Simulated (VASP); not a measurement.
# ZrSeS (P3m1) in VASP: single point with PBEsol

Aim: the single point of ZrSeS with PBEsol.

Everything below comes from runs of VASP 6.6.1. Logs are shortened: lines on timing, memory, paths and dates and some standing lists are left out, and cuts for length are marked.

**1. The cell of the first run**

It takes space group P3m1 (No. 156, trigonal). The conventional cell has a = 3.854 Å, b = 3.854 Å, c = 6.407 Å, α = 90.00°, β = 90.00°, γ = 120.00°. Zr (site symmetry 3m) has 3 S at 2.64 Å and 3 Se at 2.78 Å within 3.5 Å. Within 3.7 Å of Se (site symmetry 3m) lie 3 Zr at 2.78 Å. S (site symmetry 3m) has 3 Zr at 2.64 Å within 3.5 Å.

**2. Single point, PBEsol (functional PBEsol, strained)**

Contents of INCAR:

```
PREC = Accurate
ENCUT = 520
EDIFF = 1E-7
ISMEAR = 0
SIGMA = 0.05
LREAL = F
LASPH = T
NELM = 100
ALGO = Normal
ISIF = 2
LWAVE = F
LCHARG = F
GGA = PS
NBANDS = 19
```

Contents of KPOINTS:

```
regular mesh
0
Gamma
  12 12 6
```

Contents of POSCAR:

```
ZrSeS
1.0
    3.8536744927      0.0000000000      0.0000000000
   -1.9268372463      3.3373800085      0.0000000000
    0.0000000000      0.0000000000      6.4071513437
Zr Se S
1 1 1
Direct
    0.6666666700      0.3333333300      0.0125095500
    0.3333333300      0.6666666700      0.7533784300
    0.0000000000      0.0000000000      0.2341120300
```

Potentials or basis: VASP PAW PBE potentials, release 64 (Zr_sv, Se, S).

Run with:

```
$ cat potpaw_PBE.64/Zr_sv/POTCAR potpaw_PBE.64/Se/POTCAR potpaw_PBE.64/S/POTCAR > POTCAR
$ mpirun -np 1 vasp_std > vasp.out
```

OUTCAR:

```text
PREC = Accurate
   ENCUT = 520
   EDIFF = 1E-7
   ISMEAR = 0
   LREAL = F
   LASPH = T
   NELM = 100
   ISIF = 2
   GGA = PS

 ion  position               nearest neighbor table
   1  0.667  0.333  0.013-   3 2.64   3 2.64   3 2.64   2 2.78   2 2.78   2 2.78
   2  0.333  0.667  0.753-   1 2.78   1 2.78   1 2.78
   3  0.000  0.000  0.234-   1 2.64   1 2.64   1 2.64

  LATTYP: Found a hexagonal cell.
 ALAT       =     3.8536744927
 C/A-ratio  =     1.6626083381

  Lattice vectors:

 A1 = (   3.8536744927,   0.0000000000,   0.0000000000)
 A2 = (  -1.9268372463,   3.3373800085,   0.0000000000)
 A3 = (   0.0000000000,   0.0000000000,   6.4071513437)

Analysis of symmetry for initial positions (statically):
=====================================================================
 Subroutine PRICEL returns:
 Original cell was already a primitive cell.

 Routine SETGRP: Setting up the symmetry group for a
 hexagonal supercell.

 Subroutine GETGRP returns: Found  6 space group operations
 (whereof  6 operations were pure point group operations)
 out of a pool of 24 trial point group operations.

The static configuration has the point symmetry C_3v.

Analysis of symmetry for dynamics (positions and initial velocities):
=====================================================================
 Subroutine PRICEL returns:
 Original cell was already a primitive cell.

 Routine SETGRP: Setting up the symmetry group for a
 hexagonal supercell.

 Subroutine GETGRP returns: Found  6 space group operations
 (whereof  6 operations were pure point group operations)
 out of a pool of 24 trial point group operations.

The dynamic configuration has the point symmetry C_3v.

 Subroutine INISYM returns: Found  6 space group operations
 (whereof  6 operations are pure point group operations),
 and found     1 'primitive' translations

----------------------------------------------------------------------------------------

                                     Primitive cell

  volume of cell :      82.4035

  direct lattice vectors                    reciprocal lattice vectors
     3.853674493  0.000000000  0.000000000     0.259492596  0.149818120  0.000000000
    -1.926837246  3.337380008  0.000000000     0.000000000  0.299636241  0.000000000
     0.000000000  0.000000000  6.407151344     0.000000000  0.000000000  0.156075602

  length of vectors
     3.853674493  3.853674493  6.407151344     0.299636241  0.299636241  0.156075602

  position of ions in fractional coordinates (direct lattice)
     0.666666670  0.333333330  0.012509550
     0.333333330  0.666666670  0.753378430
     0.000000000  0.000000000  0.234112030

  ion indices of the primitive-cell ions
   primitive index   ion index
                 1           1
                 2           2
                 3           3

----------------------------------------------------------------------------------------

 KPOINTS: regular mesh

Automatic generation of k-mesh.
 Grid dimensions read from file:
 generate k-points for:   12   12    6

 Generating k-lattice:

  Cartesian coordinates                     Fractional coordinates (reciprocal lattice)
     0.021624383  0.012484843  0.000000000     0.083333333  0.000000000  0.000000000
     0.000000000  0.024969687  0.000000000     0.000000000  0.083333333  0.000000000
     0.000000000  0.000000000  0.026012600     0.000000000  0.000000000  0.166666667

  Length of vectors
     0.024969687  0.024969687  0.026012600

  Shift w.r.t. Gamma in fractional coordinates (k-lattice)
     0.000000000  0.000000000  0.000000000

 Subroutine IBZKPT returns following result:
 ===========================================

 Found    100 irreducible k-points:

 Following reciprocal coordinates:
            Coordinates               Weight
  0.000000  0.000000  0.000000      1.000000
  0.083333  0.000000  0.000000      6.000000
  0.166667  0.000000  0.000000      6.000000
  0.250000  0.000000  0.000000      6.000000
  0.333333  0.000000  0.000000      6.000000
  0.416667  0.000000  0.000000      6.000000
[... 16 lines left out ...]
  0.166667  0.000000  0.166667      6.000000
  0.000000  0.166667  0.166667      6.000000
 [... further k-points ...]
   k-points           NKPTS =    100   k-points in BZ     NKDIM =    100   number of bands    NBANDS=     19
   number of dos      NEDOS =    301   number of ions     NIONS =      3
   total plane-waves  NPLWV =  43200
   dimension x,y,z NGX =    30 NGY =   30 NGZ =   48
   dimension x,y,z NGXF=    60 NGYF=   60 NGZF=   96
   ions per type =               1   1   1
   NGX,Y,Z   is equivalent  to a cutoff of  12.94, 12.94, 12.45 a.u.
   NGXF,Y,Z  is equivalent  to a cutoff of  25.88, 25.88, 24.91 a.u.
 SYSTEM =  unknown system
   PREC   = accura    normal or accurate (medium, high low for compatibility)
   ISTART =      0    job   : 0-new  1-cont  2-samecut
   ICHARG =      2    charge: 1-file 2-atom 10-const
   ISPIN  =      1    spin polarized calculation?
   LNONCOLLINEAR =      F non collinear calculations
   LSORBIT =      F    spin-orbit coupling
   LASPH  =      T    aspherical Exc in radial PAW
   ENCUT  =  520.0 eV  38.22 Ry    6.18 a.u.   7.17  7.17 11.91*2*pi/ulx,y,z
   NELM   =    100;   NELMIN=  2; NELMDL= -5     # of ELM steps
   EDIFF  = 0.1E-06   stopping-criterion for ELM
   LREAL  =      F    real-space projection
   EDIFFG = 0.1E-05   stopping-criterion for IOM
   NSW    =      0    number of steps for IOM
   IBRION =     -1    ionic relax: 0-MD 1-quasi-New 2-CG
   NFREE  =      0    steps in history (QN), initial steepest desc. (CG)
   ISIF   =      2    stress and relaxation
   ISYM   =      2    0-nonsym 1-usesym 2-fastsym
   POTIM  = 0.5000    time-step for ionic-motion
   TEBEG  =    0.0;   TEEND  =   0.0 temperature during run
   PSTRESS=    0.0 pullay stress
   NELECT =      24.0000    total number of electrons
   NUPDOWN=      -1.0000    fix difference up-down
   EMIN   =  10.00;   EMAX   =-10.00  energy-range for DOS
   EFERMI =   0.00;   METHOD = LEGACY
   ISMEAR =     0;   SIGMA  =   0.05  broadening in eV -4-tet -1-fermi 0-gaus
   EFERMI_NEDOS =   21; number of points for ismear=-14 and -15
   IALGO  =     38    algorithm
   IMIX   =      4    mixing-type and parameters
     AMIX     =   0.40;   BMIX     =  1.00
     AMIX_MAG =   1.60;   BMIX_MAG =  1.00
  volume/ion in A,a.u.               =      27.47       185.36
  Fermi-wavevector in a.u.,A,eV,Ry     =   1.085167  2.050669 16.022058  1.177588
  Thomas-Fermi vector in A             =   2.221275
   LORBIT       =      0    0 simple, 1 ext, 2 COOP (PROOUT), +10 PAW based schemes
   GGA     = PS    functional components
   LHFCALC =     F    Hartree Fock is set to
   AEXX    =    0.0000 exact exchange contribution
   IVDW    =     0    specifies the selected vdW correction
   LEPSILON=     F    determine dielectric tensor
   LRPA    =     F    only Hartree local field effects (RPA)
 non-spin polarized calculation
 Gauss-broadening in eV      SIGMA  =   0.05
  energy-cutoff  :      520.00
  volume of cell :       82.40
 maximum number of plane-waves:      2244
 NGX is ok and might be reduce to    30
   NGX = 15   NGY = 15   NGZ = 23

 number of electron      23.9999999 magnetization

 Free energy of the ion-electron system (eV)
  ---------------------------------------------------
  ext. energy  EPLUGINS =         0.00000000
  ---------------------------------------------------
  free energy    TOTEN  =       -21.45451667 eV

  energy without entropy =      -21.45451667  energy(sigma->0) =      -21.45451667

 E-fermi :   3.4494     XC(G=0):  -9.0888

 val. band max:        3.1560994820   @ k =   0.0000   0.0000   0.0000
 cond. band min:       3.8684180612   @ k =   0.5000   0.0000   0.5000
 fundamental gap:      0.7123185791
 Fermi energy:         3.4493583162

 k-point     1 :       0.0000    0.0000    0.0000
  band No.  band energies     occupation
      1     -46.2531      2.00000
      2     -24.2735      2.00000
      3     -24.1799      2.00000
      4     -24.1799      2.00000
      5      -9.3621      2.00000
      6      -8.3203      2.00000
[... 11 lines left out ...]
     18       7.6121      0.00000
     19       8.4706      0.00000

 k-point     2 :       0.0833    0.0000    0.0000
  band No.  band energies     occupation
      1     -46.2524      2.00000
      2     -24.2713      2.00000
      3     -24.1899      2.00000
      4     -24.1821      2.00000
      5      -9.3067      2.00000
      6      -8.3255      2.00000
[... 11 lines left out ...]
     18       7.9586      0.00000
     19       8.9973      0.00000

 k-point     3 :       0.1667    0.0000    0.0000
  band No.  band energies     occupation
      1     -46.2508      2.00000
      2     -24.2657      2.00000
      3     -24.2171      2.00000
      4     -24.1881      2.00000
      5      -9.1517      2.00000
      6      -8.3392      2.00000
[... 11 lines left out ...]
     18       8.7674      0.00000
     19       9.9007      0.00000

 k-point     4 :       0.2500    0.0000    0.0000
  band No.  band energies     occupation
      1     -46.2485      2.00000
      2     -24.2597      2.00000
      3     -24.2520      2.00000
      4     -24.1963      2.00000
      5      -8.9310      2.00000
      6      -8.3552      2.00000
[... 407 lines left out ...]
     18       8.3041      0.00000
     19       9.0790      0.00000

 k-point    23 :       0.1667    0.0000    0.1667
  band No.  band energies     occupation
      1     -46.2508      2.00000
      2     -24.2657      2.00000
      3     -24.2171      2.00000
      4     -24.1881      2.00000
      5      -9.1188      2.00000
      6      -8.3836      2.00000
[... 11 lines left out ...]
     18       8.9506      0.00000
     19       9.9910      0.00000

 k-point    24 :       0.0000    0.1667    0.1667
  band No.  band energies     occupation
      1     -46.2508      2.00000
      2     -24.2657      2.00000
      3     -24.2171      2.00000
      4     -24.1881      2.00000
      5      -9.1252      2.00000
      6      -8.3744      2.00000
[... 11 lines left out ...]
     18       9.0753      0.00000
     19       9.8947      0.00000

 [... further k-points ...]

------------------------ aborting loop because EDIFF is reached ----------------------------------------

  FORCE on cell =-STRESS in cart. coord.  units (eV):
  Direction    XX          YY          ZZ          XY          YZ          ZX
  --------------------------------------------------------------------------------------
  -------------------------------------------------------------------------------------
  Total       -4.3360049     -4.3360049     -3.0696935     -0.0000000     -0.0000000     -0.0000000
  in kB      -84.3052614    -84.3052614    -59.6842754     -0.0000000     -0.0000000     -0.0000000
  external PRESSURE =     -76.0982660 kB  Pullay stress =       0.0000000 kB

 VOLUME and BASIS-vectors are now :
 -----------------------------------------------------------------------------
  energy-cutoff  :      520.00
  volume of cell :       82.40
      direct lattice vectors                 reciprocal lattice vectors
     3.853674493  0.000000000  0.000000000     0.259492596  0.149818120  0.000000000
    -1.926837246  3.337380008  0.000000000     0.000000000  0.299636241  0.000000000
     0.000000000  0.000000000  6.407151344     0.000000000  0.000000000  0.156075602

 POSITION                                       TOTAL-FORCE (eV/Angst)
 -----------------------------------------------------------------------------------
      1.92684      1.11246      0.08015         0.000000     -0.000000      0.072584
     -0.00000      2.22492      4.82701        -0.000000      0.000000      0.866573
      0.00000      0.00000      1.49999        -0.000000     -0.000000     -0.939157
 -----------------------------------------------------------------------------------
    total drift:                               -0.000027      0.000016     -0.000114

  FREE ENERGIE OF THE ION-ELECTRON SYSTEM (eV)
  ---------------------------------------------------
  free  energy   TOTEN  =       -21.4545166745 eV

  energy  without entropy=      -21.4545166745  energy(sigma->0) =      -21.45451667
```

It took 2.7 min on 1 thread of AMD EPYC 7R43 (Zen 3), shared host; peak memory 0.27 GiB.

Results:

```
Free energy            : -21.4545 eV
Pressure               : -7.6 GPa
Largest force          : 0.939 eV/Å
Band gap on the k mesh : 0.71 eV, indirect (least direct gap 1.23 eV)
```

Forces on the atoms (eV/Å):
```
Zr   0.000  0.000  0.073
Se   0.000  0.000  0.867
S    0.000  0.000 -0.939
```

Caveat: the cell differs from its parent crystal (functional PBEsol, strained); the PAW data sets were made with another functional, which shifts forces and pressure a little; this functional lacks dispersion, which binds the layers, so the pressure and a relaxed spacing across them are unreliable. A k mesh can miss the band edges.
